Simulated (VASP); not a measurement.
# MgSe (Fm-3m) in VASP: relaxation of cell and atoms with HSE06

Aim: the relaxation of cell and atoms of MgSe with HSE06.

Everything below comes from runs of VASP 6.6.1. Logs are shortened: lines on timing, memory, paths and dates and some standing lists are left out, and cuts for length are marked.

**1. The cell of the first run**

It takes space group Fm-3m (No. 225, cubic). The conventional cell has a = 5.467 Å, b = 5.467 Å, c = 5.467 Å, α = 90.00°, β = 90.00°, γ = 90.00°. Within 3.6 Å of Mg (site symmetry m-3m) lie 6 Se at 2.73 Å. Within 3.6 Å of Se (site symmetry m-3m) lie 6 Mg at 2.73 Å.

**2. Relaxation of cell and atoms, HSE06**

File POSCAR:

```
MgSe
1.0
    0.0000000000      2.7337235204      2.7337235204
    2.7337235204      0.0000000000      2.7337235204
    2.7337235204      2.7337235204      0.0000000000
Mg Se
1 1
Direct
    0.0000000000      0.0000000000      0.0000000000
    0.5000000000      0.5000000000      0.5000000000
```

File INCAR.step1:

```
SYSTEM = MgSe
PREC = Accurate
ENCUT = 600
EDIFF = 1E-5
ISMEAR = 0
SIGMA = 0.02
LREAL = .False.
LASPH = .True.
NELM = 120
ALGO = Normal
LWAVE = .True.
LCHARG = .False.
GGA = PE
NBANDS = 11
GGA_COMPAT = .False.
IBRION = 2
ISIF = 3
EDIFFG = -0.005
NELMIN = 4
NSW = 100
LUSENCCL = .False.
```

File INCAR.step2:

```
SYSTEM = MgSe
PREC = Accurate
ENCUT = 600
EDIFF = 1E-7
ISMEAR = 0
SIGMA = 0.02
LREAL = .False.
LASPH = .True.
NELM = 120
ALGO = Normal
ISIF = 3
LWAVE = .False.
LCHARG = .False.
GGA = PE
LHFCALC = .True.
HFSCREEN = 0.2079
PRECFOCK = Normal
IBRION = 2
NSW = 35
EDIFFG = -0.005
ISTART = 1
GGA_COMPAT = .False.
NELMIN = 4
LUSENCCL = .False.
```

File KPOINTS:

```
regular mesh
0
Gamma
  6 6 6
  0 0 0
```

Potentials or basis: VASP PAW PBE potentials, release 64 (Mg, Se).

Run with:

```console
cat potpaw_PBE.64/Mg/POTCAR potpaw_PBE.64/Se/POTCAR > POTCAR
cp INCAR.step1 INCAR
mpirun -np 1 vasp_std > vasp.out
cp INCAR.step2 INCAR
mpirun -np 1 vasp_std > vasp.out
```

OUTCAR:

```text
SYSTEM = MgSe
   PREC = Accurate
   ENCUT = 600
   EDIFF = 1E-7
   ISMEAR = 0
   LREAL = .False.
   LASPH = .True.
   NELM = 120
   ISIF = 3
   GGA = PE
   LHFCALC = .True.
   HFSCREEN = 0.2079
   PRECFOCK = Normal
   IBRION = 2
   NSW = 35
   EDIFFG = -0.005
   ISTART = 1
   NELMIN = 4

 ion  position               nearest neighbor table
   1  0.000  0.000  0.000-   2 2.73   2 2.73   2 2.73   2 2.73   2 2.73   2 2.73
   2  0.500  0.500  0.500-   1 2.73   1 2.73   1 2.73   1 2.73   1 2.73   1 2.73

  LATTYP: Found a face centered cubic cell.
 ALAT       =     5.4674470408

  Lattice vectors:

 A1 = (   0.0000000000,   2.7337235204,   2.7337235204)
 A2 = (   2.7337235204,   0.0000000000,   2.7337235204)
 A3 = (   2.7337235204,   2.7337235204,   0.0000000000)

Analysis of symmetry for initial positions (statically):
=====================================================================
 Subroutine PRICEL returns:
 Original cell was already a primitive cell.

 Routine SETGRP: Setting up the symmetry group for a
 face centered cubic supercell.

 Subroutine GETGRP returns: Found 48 space group operations
 (whereof 48 operations were pure point group operations)
 out of a pool of 48 trial point group operations.

The static configuration has the point symmetry O_h .

Analysis of symmetry for dynamics (positions and initial velocities):
=====================================================================
 Subroutine PRICEL returns:
 Original cell was already a primitive cell.

 Routine SETGRP: Setting up the symmetry group for a
 face centered cubic supercell.

 Subroutine GETGRP returns: Found 48 space group operations
 (whereof 48 operations were pure point group operations)
 out of a pool of 48 trial point group operations.

The dynamic configuration has the point symmetry O_h .

 Subroutine INISYM returns: Found 48 space group operations
 (whereof 48 operations are pure point group operations),
 and found     1 'primitive' translations

----------------------------------------------------------------------------------------

                                     Primitive cell

  volume of cell :      40.8596

  direct lattice vectors                    reciprocal lattice vectors
     0.000000000  2.733723520  2.733723520    -0.182900720  0.182900720  0.182900720
     2.733723520  0.000000000  2.733723520     0.182900720 -0.182900720  0.182900720
     2.733723520  2.733723520  0.000000000     0.182900720  0.182900720 -0.182900720

  length of vectors
     3.866068878  3.866068878  3.866068878     0.316793340  0.316793340  0.316793340

  position of ions in fractional coordinates (direct lattice)
     0.000000000  0.000000000  0.000000000
     0.500000000  0.500000000  0.500000000

  ion indices of the primitive-cell ions
   primitive index   ion index
                 1           1
                 2           2

----------------------------------------------------------------------------------------

 KPOINTS: regular mesh

Automatic generation of k-mesh.
 Grid dimensions read from file:
 generate k-points for:    6    6    6

 Generating k-lattice:

  Cartesian coordinates                     Fractional coordinates (reciprocal lattice)
    -0.030483453  0.030483453  0.030483453     0.166666667  0.000000000  0.000000000
     0.030483453 -0.030483453  0.030483453     0.000000000  0.166666667  0.000000000
     0.030483453  0.030483453 -0.030483453     0.000000000  0.000000000  0.166666667

  Length of vectors
     0.052798890  0.052798890  0.052798890

  Shift w.r.t. Gamma in fractional coordinates (k-lattice)
     0.000000000  0.000000000  0.000000000

 Subroutine IBZKPT returns following result:
 ===========================================

 Found     16 irreducible k-points:

 Following reciprocal coordinates:
            Coordinates               Weight
  0.000000  0.000000  0.000000      1.000000
  0.166667  0.000000  0.000000      8.000000
  0.333333  0.000000  0.000000      8.000000
  0.500000  0.000000  0.000000      4.000000
  0.166667  0.166667  0.000000      6.000000
  0.333333  0.166667  0.000000     24.000000
[... 8 lines left out ...]
 -0.333333  0.333333  0.166667     24.000000
 -0.333333  0.500000  0.166667     12.000000
   k-points           NKPTS =     16   k-points in BZ     NKDIM =    216   number of bands    NBANDS=      8
   number of dos      NEDOS =    301   number of ions     NIONS =      2
   total plane-waves  NPLWV =  32768
   dimension x,y,z NGX =    32 NGY =   32 NGZ =   32
   dimension x,y,z NGXF=    64 NGYF=   64 NGZF=   64
   ions per type =               1   1
   NGX,Y,Z   is equivalent  to a cutoff of  13.76, 13.76, 13.76 a.u.
   NGXF,Y,Z  is equivalent  to a cutoff of  27.52, 27.52, 27.52 a.u.
 SYSTEM =  MgSe
   PREC   = accura    normal or accurate (medium, high low for compatibility)
   ISTART =      1    job   : 0-new  1-cont  2-samecut
   ICHARG =      0    charge: 1-file 2-atom 10-const
   ISPIN  =      1    spin polarized calculation?
   LNONCOLLINEAR =      F non collinear calculations
   LSORBIT =      F    spin-orbit coupling
   LASPH  =      T    aspherical Exc in radial PAW
   ENCUT  =  600.0 eV  44.10 Ry    6.64 a.u.   7.72  7.72  7.72*2*pi/ulx,y,z
   NELM   =    120;   NELMIN=  4; NELMDL=  0     # of ELM steps
   EDIFF  = 0.1E-06   stopping-criterion for ELM
   LREAL  =      F    real-space projection
   EDIFFG = -.5E-02   stopping-criterion for IOM
   NSW    =     35    number of steps for IOM
   IBRION =      2    ionic relax: 0-MD 1-quasi-New 2-CG
   NFREE  =      1    steps in history (QN), initial steepest desc. (CG)
   ISIF   =      3    stress and relaxation
   ISYM   =      3    0-nonsym 1-usesym 2-fastsym
   POTIM  = 0.5000    time-step for ionic-motion
   TEBEG  =    0.0;   TEEND  =   0.0 temperature during run
   PSTRESS=    0.0 pullay stress
   NELECT =       8.0000    total number of electrons
   NUPDOWN=      -1.0000    fix difference up-down
   EMIN   =  10.00;   EMAX   =-10.00  energy-range for DOS
   EFERMI =   0.00;   METHOD = LEGACY
   ISMEAR =     0;   SIGMA  =   0.02  broadening in eV -4-tet -1-fermi 0-gaus
   EFERMI_NEDOS =   21; number of points for ismear=-14 and -15
   IALGO  =     38    algorithm
   IMIX   =      1    mixing-type and parameters
     AMIX     =   0.40;   BMIX     =  1.00
     AMIX_MAG =   1.60;   BMIX_MAG =  1.00
  volume/ion in A,a.u.               =      20.43       137.87
  Fermi-wavevector in a.u.,A,eV,Ry     =   0.950620  1.796411 12.295288  0.903678
  Thomas-Fermi vector in A             =   2.079014
   LORBIT       =      0    0 simple, 1 ext, 2 COOP (PROOUT), +10 PAW based schemes
   GGA     = PE    functional components
   LHFCALC =     T    Hartree Fock is set to
   PRECFOCK=normal    Normal, Fast or Accurate (Low or Medium for compatibility)
   ENCUT4O =  -1.0   cutoff for four orbital integrals eV
   NKREDX  =     1    reduce k-point grid by
   NKREDY  =     1    reduce k-point grid by
   NKREDZ  =     1    reduce k-point grid by
   AEXX    =    0.2500 exact exchange contribution
   HFSCREEN=    0.2079 screening length (either q_TF or 0.3 A-1)
   HFSCREENC=   0.2079 screening length for correlation (either q_TF or 0.3 A-1)
   ENCUTFOCK=  -1.0 apply spherical cutoff to Coloumb kernel
   IVDW    =     0    specifies the selected vdW correction
   LEPSILON=     F    determine dielectric tensor
   LRPA    =     F    only Hartree local field effects (RPA)
 conjugate gradient relaxation of ions
 non-spin polarized calculation
 Gauss-broadening in eV      SIGMA  =   0.02
  energy-cutoff  :      600.00
  volume of cell :       40.86
 maximum number of plane-waves:      1380
  NGX = 24; NGY = 24; NGZ = 24

--------------------------------------- Ionic step        1  -------------------------------------------

 number of electron       8.0000000 magnetization

 Free energy of the ion-electron system (eV)
  ---------------------------------------------------
  ext. energy  EPLUGINS =         0.00000000
  ---------------------------------------------------
  free energy    TOTEN  =        -8.76581027 eV

  energy without entropy =       -8.76581027  energy(sigma->0) =       -8.76581027

------------------------ aborting loop because EDIFF is reached ----------------------------------------

  FORCE on cell =-STRESS in cart. coord.  units (eV):
  Direction    XX          YY          ZZ          XY          YZ          ZX
  --------------------------------------------------------------------------------------
  -------------------------------------------------------------------------------------
  Total       -0.0964879     -0.0964879     -0.0964879     -0.0000000     -0.0000000      0.0000000
  in kB       -3.7834654     -3.7834654     -3.7834654     -0.0000000     -0.0000000      0.0000000
  external PRESSURE =      -3.7834654 kB  Pullay stress =       0.0000000 kB

 VOLUME and BASIS-vectors are now :
 -----------------------------------------------------------------------------
  energy-cutoff  :      600.00
  volume of cell :       40.86
      direct lattice vectors                 reciprocal lattice vectors
     0.000000000  2.733723520  2.733723520    -0.182900720  0.182900720  0.182900720
     2.733723520  0.000000000  2.733723520     0.182900720 -0.182900720  0.182900720
     2.733723520  2.733723520  0.000000000     0.182900720  0.182900720 -0.182900720
[... 37 lines left out ...]
 POSITION                                       TOTAL-FORCE (eV/Angst)
 -----------------------------------------------------------------------------------
      2.72736      2.72736      5.45472         0.000000      0.000000      0.000000
      2.72736      2.72736      2.72736         0.000000      0.000000     -0.000000
 -----------------------------------------------------------------------------------
    total drift:                                0.000085      0.000164      0.000164

  FREE ENERGIE OF THE ION-ELECTRON SYSTEM (eV)
  ---------------------------------------------------
  free  energy   TOTEN  =        -8.7660702405 eV

  energy  without entropy=       -8.7660702405  energy(sigma->0) =       -8.76607024

--------------------------------------- Ionic step        3  -------------------------------------------

 number of electron       8.0000000 magnetization

 Free energy of the ion-electron system (eV)
  ---------------------------------------------------
  ext. energy  EPLUGINS =         0.00000000
  ---------------------------------------------------
  free energy    TOTEN  =        -8.76608497 eV

  energy without entropy =       -8.76608497  energy(sigma->0) =       -8.76608497

 E-fermi :   2.7343     XC(G=0):  -7.8837

 val. band max:        2.6040746686   @ k =   0.0000   0.0000   0.0000
 cond. band min:       5.2440563235   @ k =   0.5000   0.5000   0.0000
 fundamental gap:      2.6399816549
 Fermi energy:         2.7342932963

 k-point     1 :       0.0000    0.0000    0.0000
  band No.  band energies     occupation
      1     -11.5438      2.00000
      2       2.6041      2.00000
      3       2.6041      2.00000
      4       2.6041      2.00000
      5       6.1621      0.00000
      6      11.0384      0.00000
      7      11.0384      0.00000
      8      11.0384      0.00000

 k-point     2 :       0.1667    0.0000    0.0000
  band No.  band energies     occupation
      1     -11.2872      2.00000
      2       0.6963      2.00000
      3       2.4235      2.00000
      4       2.4235      2.00000
      5       7.4652      0.00000
      6      10.7720      0.00000
      7      11.2496      0.00000
      8      11.2496      0.00000
[... 174 lines left out ...]
 POSITION                                       TOTAL-FORCE (eV/Angst)
 -----------------------------------------------------------------------------------
      0.00000      0.00000     -0.00000         0.000000      0.000000     -0.000000
      2.72856      2.72856      2.72856         0.000000     -0.000000      0.000000
 -----------------------------------------------------------------------------------
    total drift:                               -0.000051     -0.000069     -0.000069

  FREE ENERGIE OF THE ION-ELECTRON SYSTEM (eV)
  ---------------------------------------------------
  free  energy   TOTEN  =        -8.7660849694 eV

  energy  without entropy=       -8.7660849694  energy(sigma->0) =       -8.76608497

 reached required accuracy - stopping structural energy minimisation
```

Run time: 64 min. Hardware: 1 × NVIDIA H100 80GB with 1 thread of Intel Xeon Platinum 8481C at 2.70GHz (Sapphire Rapids), shared host; peak memory 1.2 GiB.

What came out:

| Quantity | Value |
| --- | --- |
| Free energy | -8.7661 eV |
| Relaxed volume | 20.31 Å³/atom |
| Relaxed cell | a = 3.859 Å, b = 3.859 Å, c = 3.859 Å, α = 60.00°, β = 60.00°, γ = 60.00° |
| Space group after relaxing (to 0.1 Å) | Fm-3m (No. 225) |
| Energy gained by relaxing | 0.1 meV/atom |
| Ionic steps | 3 |
| Pressure after relaxing | 0.0 GPa |
| Band gap on the k mesh | 2.64 eV (least direct gap 3.56 eV) |

Step by step:
| step | energy change (eV) | largest force (eV/Å) | pressure (GPa) | volume (Å³) |
| --- | --- | --- | --- | --- |
| 1 | 0.0000 | 0.0000 | -0.38 | 40.86 |
| 2 | -0.0003 | 0.0000 | 0.09 | 40.57 |
| 3 | -0.0003 | 0.0000 | 0.00 | 40.63 |

Final structure:
```yaml
crystal:
  lattice:
    - [0.00000, 2.72856, 2.72856]
    - [2.72856, 0.00000, 2.72856]
    - [2.72856, 2.72856, 0.00000]
  atoms:
    - { symbol: Mg, position: [0.00000, 0.00000, 0.00000] }
    - { symbol: Se, position: [0.50000, 0.50000, 0.50000] }
```

Levels at points of the mesh, in eV from the valence-band top:
| k point | band 1 | band 2 | band 3 | band 4 | band 5 | band 6 | band 7 | band 8 |
| --- | --- | --- | --- | --- | --- | --- | --- | --- |
| (0.00, 0.00, 0.00) | -14.15 | 0.00 | 0.00 | 0.00 | 3.56 | 8.43 | 8.43 | 8.43 |
| (0.50, 0.00, 0.00) | -12.90 | -5.37 | -0.63 | -0.63 | 4.73 | 7.11 | 7.11 | 9.89 |
| (0.50, 0.50, 0.00) | -12.54 | -4.64 | -1.94 | -1.94 | 2.64 | 4.81 | 13.11 | 13.57 |

Caveat: the PAW data sets were made with another functional, which shifts forces and pressure a little.
